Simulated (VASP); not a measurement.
# Ta3Sb (Pm-3n) in VASP: notebook

The runs below take Ta3Sb through single point, relaxation of cell and atoms, with PBEsol.

Everything below comes from runs of VASP 6.6.1. Logs are shortened: lines on timing, memory, paths and dates and some standing lists are left out, and cuts for length are marked.

### Step 1. The cell of the first run

Symmetry: Pm-3n, No. 223, cubic system. Conventional cell: a = 5.342 Å, b = 5.342 Å, c = 5.342 Å, α = 90.00°, β = 90.00°, γ = 90.00°. Within 3.5 Å of Ta (site symmetry -4m2) lie 10 Ta at 2.67 to 3.27 Å and 4 Sb at 2.99 Å. Sb (site symmetry m-3) has 12 Ta at 2.99 Å within 3.9 Å.

### Step 2. Single point, PBEsol (19.05 Å³/atom)

Input file INCAR:

```
ALGO     = Fast           # electronic algorithm
EDIFF    = 1E-6           # SCF threshold, eV
ENCUT    = 520            # plane-wave cutoff, eV
GGA      = PS             # functional
ISIF     = 2              # what is computed and relaxed
ISMEAR   = 0              # smearing method
LASPH    = True           # aspherical terms in the spheres
LCHARG   = False          # write CHGCAR
LREAL    = False          # projectors in reciprocal space
LWAVE    = False          # write WAVECAR
NBANDS   = 48             # bands
NELM     = 100            # most SCF steps
PREC     = Accurate       # precision mode
SIGMA    = 0.1            # smearing width, eV
```

Input file KPOINTS:

```
k-points
0
Gamma
  8 8 8
```

Input file POSCAR:

```
Ta3Sb
1.0
    5.3419389905      0.0000000000      0.0000000000
    0.0000000000      5.3419389905      0.0000000000
    0.0000000000      0.0000000000      5.3419389905
Ta Sb
6 2
Direct
    0.2500000000      0.0000000000      0.5000000000
    0.5000000000      0.7500000000      0.0000000000
    0.7500000000      0.0000000000      0.5000000000
    0.5000000000      0.2500000000      0.0000000000
    0.0000000000      0.5000000000      0.7500000000
    0.0000000000      0.5000000000      0.2500000000
    0.0000000000      0.0000000000      0.0000000000
    0.5000000000      0.5000000000      0.5000000000
```

Potentials or basis: VASP PAW PBE potentials, release 64 (Ta_pv, Sb).

On the command line:

```
$ cat potpaw_PBE.64/Ta_pv/POTCAR potpaw_PBE.64/Sb/POTCAR > POTCAR
$ mpirun -np 1 vasp_std > vasp.out
```

OUTCAR:

```text
EDIFF = 1E-6
   ENCUT = 520
   GGA = PS
   ISIF = 2
   ISMEAR = 0
   LASPH = True
   LREAL = False
   NELM = 100
   PREC = Accurate

 ion  position               nearest neighbor table
   1  0.250  0.000  0.500-   3 2.67   3 2.67   8 2.99   7 2.99   8 2.99   7 2.99   4 3.27   2 3.27
                             4 3.27   5 3.27   5 3.27   6 3.27   6 3.27   2 3.27
   2  0.500  0.750  0.000-   4 2.67   4 2.67   8 2.99   8 2.99   7 2.99   7 2.99   1 3.27   1 3.27
                             3 3.27   5 3.27   6 3.27   5 3.27   6 3.27   3 3.27
   3  0.750  0.000  0.500-   1 2.67   1 2.67   8 2.99   7 2.99   8 2.99   7 2.99   4 3.27   2 3.27
                             4 3.27   5 3.27   5 3.27   6 3.27   6 3.27   2 3.27
   4  0.500  0.250  0.000-   2 2.67   2 2.67   8 2.99   8 2.99   7 2.99   7 2.99   3 3.27   1 3.27
                             3 3.27   5 3.27   6 3.27   5 3.27   6 3.27   1 3.27
   5  0.000  0.500  0.750-   6 2.67   6 2.67   8 2.99   7 2.99   7 2.99   8 2.99   3 3.27   4 3.27
                             1 3.27   3 3.27   1 3.27   2 3.27   4 3.27   2 3.27
   6  0.000  0.500  0.250-   5 2.67   5 2.67   8 2.99   7 2.99   7 2.99   8 2.99   3 3.27   4 3.27
                             1 3.27   3 3.27   1 3.27   2 3.27   4 3.27   2 3.27
   7  0.000  0.000  0.000-   1 2.99   2 2.99   3 2.99   4 2.99   5 2.99   6 2.99   1 2.99   3 2.99
                             5 2.99   6 2.99   2 2.99   4 2.99
   8  0.500  0.500  0.500-   1 2.99   2 2.99   3 2.99   4 2.99   5 2.99   6 2.99   2 2.99   4 2.99
                             1 2.99   3 2.99   5 2.99   6 2.99

  LATTYP: Found a simple cubic cell.
 ALAT       =     5.3419389905

  Lattice vectors:

 A1 = (   5.3419389905,   0.0000000000,   0.0000000000)
 A2 = (   0.0000000000,   5.3419389905,   0.0000000000)
 A3 = (   0.0000000000,   0.0000000000,   5.3419389905)

Analysis of symmetry for initial positions (statically):
=====================================================================
 Subroutine PRICEL returns:
 Original cell was already a primitive cell.

 Routine SETGRP: Setting up the symmetry group for a
 simple cubic supercell.

 Subroutine GETGRP returns: Found 48 space group operations
 (whereof 24 operations were pure point group operations)
 out of a pool of 48 trial point group operations.

The static configuration has the point symmetry T_h .
 The point group associated with its full space group is O_h .

Analysis of symmetry for dynamics (positions and initial velocities):
=====================================================================
 Subroutine PRICEL returns:
 Original cell was already a primitive cell.

 Routine SETGRP: Setting up the symmetry group for a
 simple cubic supercell.

 Subroutine GETGRP returns: Found 48 space group operations
 (whereof 24 operations were pure point group operations)
 out of a pool of 48 trial point group operations.

The dynamic configuration has the point symmetry T_h .
 The point group associated with its full space group is O_h .

 Subroutine INISYM returns: Found 48 space group operations
 (whereof 24 operations are pure point group operations),
 and found     1 'primitive' translations

----------------------------------------------------------------------------------------

                                     Primitive cell

  volume of cell :     152.4392

  direct lattice vectors                    reciprocal lattice vectors
     5.341938991  0.000000000  0.000000000     0.187197945  0.000000000  0.000000000
     0.000000000  5.341938991  0.000000000     0.000000000  0.187197945  0.000000000
     0.000000000  0.000000000  5.341938991     0.000000000  0.000000000  0.187197945

  length of vectors
     5.341938991  5.341938991  5.341938991     0.187197945  0.187197945  0.187197945

  position of ions in fractional coordinates (direct lattice)
     0.250000000  0.000000000  0.500000000
     0.500000000  0.750000000  0.000000000
     0.750000000  0.000000000  0.500000000
     0.500000000  0.250000000  0.000000000
     0.000000000  0.500000000  0.750000000
     0.000000000  0.500000000  0.250000000
     0.000000000  0.000000000  0.000000000
     0.500000000  0.500000000  0.500000000

  ion indices of the primitive-cell ions
   primitive index   ion index
                 1           1
                 2           2
                 3           3
                 4           4
                 5           5
                 6           6
                 7           7
                 8           8

----------------------------------------------------------------------------------------

 KPOINTS: k-points

Automatic generation of k-mesh.
 Grid dimensions read from file:
 generate k-points for:    8    8    8

 Generating k-lattice:

  Cartesian coordinates                     Fractional coordinates (reciprocal lattice)
     0.023399743  0.000000000  0.000000000     0.125000000  0.000000000  0.000000000
     0.000000000  0.023399743  0.000000000     0.000000000  0.125000000  0.000000000
     0.000000000  0.000000000  0.023399743     0.000000000  0.000000000  0.125000000

  Length of vectors
     0.023399743  0.023399743  0.023399743

  Shift w.r.t. Gamma in fractional coordinates (k-lattice)
     0.000000000  0.000000000  0.000000000

 Subroutine IBZKPT returns following result:
 ===========================================

 Found     35 irreducible k-points:

 Following reciprocal coordinates:
            Coordinates               Weight
  0.000000  0.000000  0.000000      1.000000
  0.125000  0.000000  0.000000      6.000000
  0.250000  0.000000  0.000000      6.000000
  0.375000  0.000000  0.000000      6.000000
  0.500000  0.000000  0.000000      3.000000
  0.125000  0.125000  0.000000     12.000000
[... 16 lines left out ...]
  0.375000  0.375000  0.125000     24.000000
  0.500000  0.375000  0.125000     24.000000
 [... further k-points ...]
   k-points           NKPTS =     35   k-points in BZ     NKDIM =     35   number of bands    NBANDS=     48
   number of dos      NEDOS =    301   number of ions     NIONS =      8
   total plane-waves  NPLWV =  64000
   dimension x,y,z NGX =    40 NGY =   40 NGZ =   40
   dimension x,y,z NGXF=    80 NGYF=   80 NGZF=   80
   ions per type =               6   2
   NGX,Y,Z   is equivalent  to a cutoff of  12.45, 12.45, 12.45 a.u.
   NGXF,Y,Z  is equivalent  to a cutoff of  24.90, 24.90, 24.90 a.u.
 SYSTEM =  unknown system
   PREC   = accura    normal or accurate (medium, high low for compatibility)
   ISTART =      0    job   : 0-new  1-cont  2-samecut
   ICHARG =      2    charge: 1-file 2-atom 10-const
   ISPIN  =      1    spin polarized calculation?
   LNONCOLLINEAR =      F non collinear calculations
   LSORBIT =      F    spin-orbit coupling
   LASPH  =      T    aspherical Exc in radial PAW
   ENCUT  =  520.0 eV  38.22 Ry    6.18 a.u.   9.93  9.93  9.93*2*pi/ulx,y,z
   NELM   =    100;   NELMIN=  2; NELMDL= -5     # of ELM steps
   EDIFF  = 0.1E-05   stopping-criterion for ELM
   LREAL  =      F    real-space projection
   EDIFFG = 0.1E-04   stopping-criterion for IOM
   NSW    =      0    number of steps for IOM
   IBRION =     -1    ionic relax: 0-MD 1-quasi-New 2-CG
   NFREE  =      0    steps in history (QN), initial steepest desc. (CG)
   ISIF   =      2    stress and relaxation
   ISYM   =      2    0-nonsym 1-usesym 2-fastsym
   POTIM  = 0.5000    time-step for ionic-motion
   TEBEG  =    0.0;   TEEND  =   0.0 temperature during run
   PSTRESS=    0.0 pullay stress
   NELECT =      76.0000    total number of electrons
   NUPDOWN=      -1.0000    fix difference up-down
   EMIN   =  10.00;   EMAX   =-10.00  energy-range for DOS
   EFERMI =   0.00;   METHOD = LEGACY
   ISMEAR =     0;   SIGMA  =   0.10  broadening in eV -4-tet -1-fermi 0-gaus
   EFERMI_NEDOS =   21; number of points for ismear=-14 and -15
   IALGO  =     68    algorithm
   IMIX   =      4    mixing-type and parameters
     AMIX     =   0.40;   BMIX     =  1.00
     AMIX_MAG =   1.60;   BMIX_MAG =  1.00
  volume/ion in A,a.u.               =      19.05       128.59
  Fermi-wavevector in a.u.,A,eV,Ry     =   1.298117  2.453085 22.927276  1.685107
  Thomas-Fermi vector in A             =   2.429466
   LORBIT       =      0    0 simple, 1 ext, 2 COOP (PROOUT), +10 PAW based schemes
   GGA     = PS    functional components
   LHFCALC =     F    Hartree Fock is set to
   AEXX    =    0.0000 exact exchange contribution
   IVDW    =     0    specifies the selected vdW correction
   LEPSILON=     F    determine dielectric tensor
   LRPA    =     F    only Hartree local field effects (RPA)
 non-spin polarized calculation
 RMM-DIIS sequential band-by-band and
 Gauss-broadening in eV      SIGMA  =   0.10
  energy-cutoff  :      520.00
  volume of cell :      152.44
 maximum number of plane-waves:      4130
 NGX is ok and might be reduce to    40
   NGX = 19   NGY = 19   NGZ = 19

 number of electron      75.9999979 magnetization

 Free energy of the ion-electron system (eV)
  ---------------------------------------------------
  ext. energy  EPLUGINS =         0.00000000
  ---------------------------------------------------
  free energy    TOTEN  =       -85.33006878 eV

  energy without entropy =      -85.31193837  energy(sigma->0) =      -85.32100357

 E-fermi :   7.2644     XC(G=0): -12.2947

 val. band max:        7.2636155153   @ k =   0.5000   0.5000   0.2500
 cond. band min:       7.2782035355   @ k =   0.5000   0.5000   0.3750
 fundamental gap:      0.0145880202
 Fermi energy:         7.2643643161

 k-point     1 :       0.0000    0.0000    0.0000
  band No.  band energies     occupation
      1     -27.5684      2.00000
      2     -27.5684      2.00000
      3     -27.4613      2.00000
      4     -27.0944      2.00000
      5     -27.0944      2.00000
      6     -27.0944      2.00000
[... 40 lines left out ...]
     47      11.4790      0.00000
     48      11.6089      0.00000
[... 1171 lines left out ...]
     47      10.2723      0.00000
     48      10.3844      0.00000

 [... further k-points ...]

------------------------ aborting loop because EDIFF is reached ----------------------------------------

  FORCE on cell =-STRESS in cart. coord.  units (eV):
  Direction    XX          YY          ZZ          XY          YZ          ZX
  --------------------------------------------------------------------------------------
  -------------------------------------------------------------------------------------
  Total       -9.5991317     -9.5991317     -9.5991317      0.0000000     -0.0000000     -0.0000000
  in kB     -100.8894520   -100.8894520   -100.8894520      0.0000000     -0.0000000     -0.0000000
  external PRESSURE =    -100.8894520 kB  Pullay stress =       0.0000000 kB

 VOLUME and BASIS-vectors are now :
 -----------------------------------------------------------------------------
  energy-cutoff  :      520.00
  volume of cell :      152.44
      direct lattice vectors                 reciprocal lattice vectors
     5.341938991  0.000000000  0.000000000     0.187197945  0.000000000  0.000000000
     0.000000000  5.341938991  0.000000000     0.000000000  0.187197945  0.000000000
     0.000000000  0.000000000  5.341938991     0.000000000  0.000000000  0.187197945

 POSITION                                       TOTAL-FORCE (eV/Angst)
 -----------------------------------------------------------------------------------
      1.33548      0.00000      2.67097        -0.000000      0.000000      0.000000
      2.67097      4.00645      0.00000         0.000000     -0.000000      0.000000
      4.00645      0.00000      2.67097         0.000000      0.000000     -0.000000
      2.67097      1.33548      0.00000        -0.000000      0.000000      0.000000
      0.00000      2.67097      4.00645         0.000000     -0.000000     -0.000000
      0.00000      2.67097      1.33548        -0.000000     -0.000000      0.000000
      0.00000      0.00000      0.00000        -0.000000     -0.000000     -0.000000
      2.67097      2.67097      2.67097        -0.000000     -0.000000     -0.000000
 -----------------------------------------------------------------------------------
    total drift:                               -0.000000     -0.000000      0.000000

  FREE ENERGIE OF THE ION-ELECTRON SYSTEM (eV)
  ---------------------------------------------------
  free  energy   TOTEN  =       -85.3300687820 eV

  energy  without entropy=      -85.3119383670  energy(sigma->0) =      -85.32100357
```

It took 2.8 min on 1 thread of AMD EPYC 9R45 (Zen 5), shared host; peak memory 0.33 GiB.

Results:

```yaml
Free_energy: -85.3301 eV
Pressure: -10.1 GPa
Band_gap_on_the_k_mesh: zero (bands 38 and 39 overlap by 0.59 eV)
```

Levels at points of the mesh, in eV from the Fermi level:
```
           k point  band 35  band 36  band 37  band 38  band 39  band 40  band 41  band 42
(0.00, 0.00, 0.00)    -0.97    -0.97    -0.27    -0.27    -0.01     2.56     2.56     2.59
(0.50, 0.00, 0.00)    -1.16    -1.16    -1.06    -1.06     1.36     1.36     2.25     2.25
(0.50, 0.50, 0.00)    -0.30     0.12     0.12     0.38     0.38     0.39     0.55     0.63
(0.50, 0.50, 0.50)    -0.21    -0.21    -0.21    -0.21    -0.21    -0.21    -0.21    -0.21
```

Caveat: the cell stands under tension; the PAW data sets were made with another functional, which shifts forces and pressure a little; spin-orbit coupling is left out, which moves the levels of the heavy elements.

[end of part 1 of 2]
